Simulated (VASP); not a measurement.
# ZrPbO3 (Pm-3m) in VASP: vibrations by perturbation theory with PBEsol

Aim: the vibrations by perturbation theory of ZrPbO3 with PBEsol.

All numbers are computed with VASP 6.6.1; they aren't measurements. Logs are shortened: lines on timing, memory, paths and dates and some standing lists are left out, and cuts for length are marked.

## Step 1: The cell of the first run

It takes space group Pm-3m (No. 221, cubic). Conventional cell: a = 4.209 Å, b = 4.209 Å, c = 4.209 Å, α = 90.00°, β = 90.00°, γ = 90.00°. Within 2.8 Å of Zr (site symmetry m-3m) lie 6 O at 2.10 Å. Within 3.9 Å of Pb (site symmetry m-3m) lie 12 O at 2.98 Å and 8 Zr at 3.65 Å. Within 2.8 Å of O (site symmetry 4/mmm) lie 2 Zr at 2.10 Å.

## Step 2: Vibrations by perturbation theory, PBEsol

Input file INCAR:

```
SYSTEM = ZrPbO3
PREC     = Accurate       ! precision mode
ENCUT    = 520            ! plane-wave cutoff, eV
EDIFF    = 1E-8           ! SCF threshold, eV
ISMEAR   = 0              ! smearing method
SIGMA    = 0.05           ! smearing width, eV
LREAL    = .FALSE.        ! projectors in reciprocal space
LASPH    = .TRUE.         ! aspherical terms in the spheres
NELM     = 100            ! most SCF steps
ALGO     = Normal         ! electronic algorithm
ISIF     = 2              ! what is computed and relaxed
LWAVE    = .FALSE.        ! write WAVECAR
LCHARG   = .FALSE.        ! write CHGCAR
GGA      = PS             ! functional
NBANDS   = 30             ! bands
IBRION   = 8              ! ionic algorithm
NSW      = 1              ! ionic steps
```

Input file KPOINTS:

```
Automatic mesh
0
G
  6 6 6
  0 0 0
```

Input file POSCAR:

```
ZrPbO3
1.0
    4.2089330000      0.0000000000      0.0000000000
    0.0000000000      4.2089330000      0.0000000000
    0.0000000000      0.0000000000      4.2089330000
Zr Pb O
1 1 3
Direct
    0.0000000000      0.0000000000      0.0000000000
    0.5000000000      0.5000000000      0.5000000000
    0.5000000000      0.0000000000      0.0000000000
    0.0000000000      0.0000000000      0.5000000000
    0.0000000000      0.5000000000      0.0000000000
```

Potentials or basis: VASP PAW PBE potentials, release 64 (Zr_sv, Pb_d, O).

Launch:

```bash
> cat potpaw_PBE.64/Zr_sv/POTCAR potpaw_PBE.64/Pb_d/POTCAR potpaw_PBE.64/O/POTCAR > POTCAR
> mpirun -np 1 vasp_std > vasp.out
```

OUTCAR:

```text
SYSTEM = ZrPbO3
   PREC = Accurate
   ENCUT = 520
   EDIFF = 1E-8
   ISMEAR = 0
   LREAL = .FALSE.
   LASPH = .TRUE.
   NELM = 100
   ISIF = 2
   GGA = PS
   IBRION = 8
   NSW = 1

 ion  position               nearest neighbor table
   1  0.000  0.000  0.000-   3 2.10   4 2.10   5 2.10   4 2.10   5 2.10   3 2.10   2 3.65   2 3.65
                             2 3.65   2 3.65   2 3.65   2 3.65   2 3.65   2 3.65
   2  0.500  0.500  0.500-   3 2.98   4 2.98   5 2.98   3 2.98   5 2.98   3 2.98   4 2.98   3 2.98
                             4 2.98   5 2.98   5 2.98   4 2.98   1 3.65   1 3.65   1 3.65   1 3.65
   3  0.500  0.000  0.000-   1 2.10   1 2.10   2 2.98   2 2.98   2 2.98   2 2.98
   4  0.000  0.000  0.500-   1 2.10   1 2.10   2 2.98   2 2.98   2 2.98   2 2.98
   5  0.000  0.500  0.000-   1 2.10   1 2.10   2 2.98   2 2.98   2 2.98   2 2.98

  LATTYP: Found a simple cubic cell.
 ALAT       =     4.2089330000

  Lattice vectors:

 A1 = (   4.2089330000,   0.0000000000,   0.0000000000)
 A2 = (   0.0000000000,   4.2089330000,   0.0000000000)
 A3 = (   0.0000000000,   0.0000000000,   4.2089330000)

Analysis of symmetry for initial positions (statically):
=====================================================================
 Subroutine PRICEL returns:
 Original cell was already a primitive cell.

 Routine SETGRP: Setting up the symmetry group for a
 simple cubic supercell.

 Subroutine GETGRP returns: Found 48 space group operations
 (whereof 48 operations were pure point group operations)
 out of a pool of 48 trial point group operations.

The static configuration has the point symmetry O_h .

Analysis of symmetry for dynamics (positions and initial velocities):
=====================================================================
 Subroutine PRICEL returns:
 Original cell was already a primitive cell.

 Routine SETGRP: Setting up the symmetry group for a
 simple cubic supercell.

 Subroutine GETGRP returns: Found 48 space group operations
 (whereof 48 operations were pure point group operations)
 out of a pool of 48 trial point group operations.

The dynamic configuration has the point symmetry O_h .

 Subroutine INISYM returns: Found 48 space group operations
 (whereof 48 operations are pure point group operations),
 and found     1 'primitive' translations

----------------------------------------------------------------------------------------

                                     Primitive cell

  volume of cell :      74.5617

  direct lattice vectors                    reciprocal lattice vectors
     4.208933000  0.000000000  0.000000000     0.237589907  0.000000000  0.000000000
     0.000000000  4.208933000  0.000000000     0.000000000  0.237589907  0.000000000
     0.000000000  0.000000000  4.208933000     0.000000000  0.000000000  0.237589907

  length of vectors
     4.208933000  4.208933000  4.208933000     0.237589907  0.237589907  0.237589907

[... 803 lines left out ...]
  --------------------------------------------------------------------------------------
  -------------------------------------------------------------------------------------
  Total       -3.3748647     -3.3748647     -3.3748647     -0.0000000     -0.0000000      0.0000000
  in kB      -72.5188503    -72.5188503    -72.5188503     -0.0000000     -0.0000000      0.0000000
  external PRESSURE =     -72.5188503 kB  Pullay stress =       0.0000000 kB

 VOLUME and BASIS-vectors are now :
 -----------------------------------------------------------------------------
  energy-cutoff  :      520.00
  volume of cell :       74.56
      direct lattice vectors                 reciprocal lattice vectors
     4.208933000  0.000000000  0.000000000     0.237589907  0.000000000  0.000000000
     0.000000000  4.208933000  0.000000000     0.000000000  0.237589907  0.000000000
     0.000000000  0.000000000  4.208933000     0.000000000  0.000000000  0.237589907

 POSITION                                       TOTAL-FORCE (eV/Angst)
 -----------------------------------------------------------------------------------
      0.00000      0.00000      0.00000         0.000000      0.000000      0.000000
      2.10447      2.10447      2.10447         0.000000      0.000000      0.000000
      2.10447      0.00000      0.00000         0.000000      0.000000      0.000000
      0.00000      0.00000      2.10447         0.000000      0.000000      0.000000
      0.00000      2.10447      0.00000         0.000000      0.000000      0.000000
 -----------------------------------------------------------------------------------
    total drift:                                0.000000      0.000000     -0.000000

  FREE ENERGIE OF THE ION-ELECTRON SYSTEM (eV)
  ---------------------------------------------------
  free  energy   TOTEN  =       -41.0182503331 eV

  energy  without entropy=      -41.0182503331  energy(sigma->0) =      -41.01825033

[... ionic steps 2 to 9 ...]

--------------------------------------- Ionic step       10  -------------------------------------------

------------------------ aborting loop because EDIFF is reached ----------------------------------------

--------------------------------------- Ionic step       11  -------------------------------------------

 Free energy of the ion-electron system (eV)
  ---------------------------------------------------
  ---------------------------------------------------
  free energy    TOTEN  =        -0.36682228 eV

  energy without entropy =       -0.36682228

------------------------ aborting loop because EDIFF is reached ----------------------------------------

 INTERNAL STRAIN TENSOR  FOR ION    3  DIRECTION 2   (eV/Angst):
 -----------------------------------------------------------------------------
     0.00663  0.00000  0.00000
     0.00000 -0.02011  0.00000
     0.00000  0.00000 -0.02792

 INTERNAL STRAIN TENSOR FOR ION    5 for displacements in x,y,z  (eV/Angst):
          X           Y           Z          XY          YZ          ZX
  --------------------------------------------------------------------------------
  x     0.00000     0.00000     0.00000     0.00000     0.00000     0.00000
  y     0.00000     0.00000     0.00000     0.00000     0.00000     0.00000
  z     0.00000     0.00000     0.00000     0.00000     0.00000     0.00000

 SECOND DERIVATIVES (NOT SYMMETRIZED)
 ------------------------------------
               1X          1Y          1Z          2X          2Y          2Z          3X          3Y          3Z          4X          4Y          4Z          5X          5Y          5Z
  1X    -7.148961    0.000000   -0.000000    2.033103   -0.000000    0.000000    4.976240   -0.000000    0.000000    0.069809   -0.000000    0.000000    0.069809   -0.000000    0.000000
  1Y     0.000000   -7.148961   -0.000000   -0.000000    2.033103    0.000000   -0.000000    0.069809    0.000000   -0.000000    0.069809    0.000000   -0.000000    4.976240    0.000000
  1Z     0.000000    0.000000   -7.148961   -0.000000   -0.000000    2.033103   -0.000000   -0.000000    0.069809   -0.000000   -0.000000    4.976240   -0.000000   -0.000000    0.069809
  2X     2.038406   -0.000000    0.000000    1.240468   -0.000000    0.000000    0.716878   -0.000000    0.000000   -1.997876   -0.000000    0.000000   -1.997876    0.000000   -0.000000
  2Y    -0.000000    2.038406    0.000000   -0.000000    1.240468    0.000000    0.000000   -1.997876   -0.000000   -0.000000   -1.997876    0.000000   -0.000000    0.716878    0.000000
  2Z    -0.000000    0.000000    2.038406   -0.000000    0.000000    1.240468   -0.000000    0.000000   -1.997876   -0.000000   -0.000000    0.716878    0.000000    0.000000   -1.997876
  3X     4.919410   -0.000000   -0.000000    0.719561   -0.000000   -0.000000  -12.040958    0.000000    0.000000    3.200994   -0.000000    0.000000    3.200994    0.000000   -0.000000
  3Y     0.000000    0.057300    0.000000    0.000000   -1.998331    0.000000    0.000000   -0.924107    0.000000    0.000000   -0.338929    0.000000    0.000000    3.204066    0.000000
  3Z     0.000000    0.000000    0.057300    0.000000    0.000000   -1.998331    0.000000    0.000000   -0.924107    0.000000    0.000000    3.204066    0.000000    0.000000   -0.338929
  4X     0.057300    0.000000    0.000000   -1.998331    0.000000    0.000000    3.204066    0.000000    0.000000   -0.924107    0.000000    0.000000   -0.338929    0.000000    0.000000
  4Y     0.000000    0.057300    0.000000    0.000000   -1.998331    0.000000    0.000000   -0.338929    0.000000    0.000000   -0.924107    0.000000    0.000000    3.204066    0.000000
  4Z     0.000000   -0.000000    4.919410    0.000000   -0.000000    0.719561    0.000000   -0.000000    3.200994    0.000000    0.000000  -12.040958   -0.000000   -0.000000    3.200994
  5X     0.057300    0.000000    0.000000   -1.998331    0.000000    0.000000    3.204066    0.000000    0.000000   -0.338929    0.000000    0.000000   -0.924107    0.000000    0.000000
  5Y    -0.000000    4.919410    0.000000   -0.000000    0.719561    0.000000    0.000000    3.200994   -0.000000   -0.000000    3.200994    0.000000    0.000000  -12.040958    0.000000
  5Z     0.000000    0.000000    0.057300    0.000000    0.000000   -1.998331    0.000000    0.000000   -0.338929    0.000000    0.000000    3.204066    0.000000    0.000000   -0.924107

 Eigenvectors and eigenvalues of the dynamical matrix
 ----------------------------------------------------

   1 f  =   14.622598 THz    91.876490 2PiTHz  487.757351 cm-1    60.474177 meV
             X         Y         Z           dx          dy          dz
      0.000000  0.000000  0.000000    -0.149804    0.000966    0.000000
      2.104467  2.104467  2.104467    -0.029178    0.000188   -0.000000
      2.104467  0.000000  0.000000     0.930704    0.001515    0.000000
      0.000000  0.000000  2.104467    -0.235007    0.001515   -0.000000
      0.000000  2.104467  0.000000    -0.235007   -0.006000   -0.000000
[... 105 lines left out ...]
  15 f/i=    3.952382 THz    24.833548 2PiTHz  131.837271 cm-1    16.345731 meV
             X         Y         Z           dx          dy          dz
      0.000000  0.000000  0.000000     0.017111    0.219522   -0.042176
      2.104467  2.104467  2.104467    -0.040286   -0.516855    0.099301
      2.104467  0.000000  0.000000     0.022344    0.529755   -0.101779
      0.000000  0.000000  2.104467     0.041291    0.529755   -0.055075
      0.000000  2.104467  0.000000     0.041291    0.286661   -0.101779

--------------------------------------------------------------------------------------------------------

 ELASTIC MODULI CONTR FROM IONIC RELAXATION (kBar)
 Direction    XX          YY          ZZ          XY          YZ          ZX
 --------------------------------------------------------------------------------
 XX           0.0000      0.0000      0.0000      0.0000      0.0000      0.0000
 YY           0.0000      0.0000      0.0000      0.0000      0.0000      0.0000
 ZZ           0.0000      0.0000      0.0000      0.0000      0.0000      0.0000
 XY           0.0000      0.0000      0.0000      0.0000      0.0000      0.0000
 YZ           0.0000      0.0000      0.0000      0.0000      0.0000      0.0000
 ZX           0.0000      0.0000      0.0000      0.0000      0.0000      0.0000
 --------------------------------------------------------------------------------
```

It took 25 min on 1 thread of Oxide Virtual Turin-like, shared host; peak memory 0.43 GiB.

Results:

```
Highest phonon frequency at Γ, LO-TO splitting left out : 488 cm⁻¹
Most unstable mode                                      : 132i cm⁻¹
```

Phonon frequencies in cm⁻¹ (negative: imaginary):
```
              q point                                               frequencies
(0.000, 0.000, 0.000)  -132 -132 -132 0 0 0 100 100 100 159 159 159 488 488 488
```

Caveat: the cell stands under pressure or tension, which shifts response properties; some modes are imaginary; the PAW data sets were made with another functional, which shifts forces and pressure a little; spin-orbit coupling is left out, which moves the levels of the heavy elements.
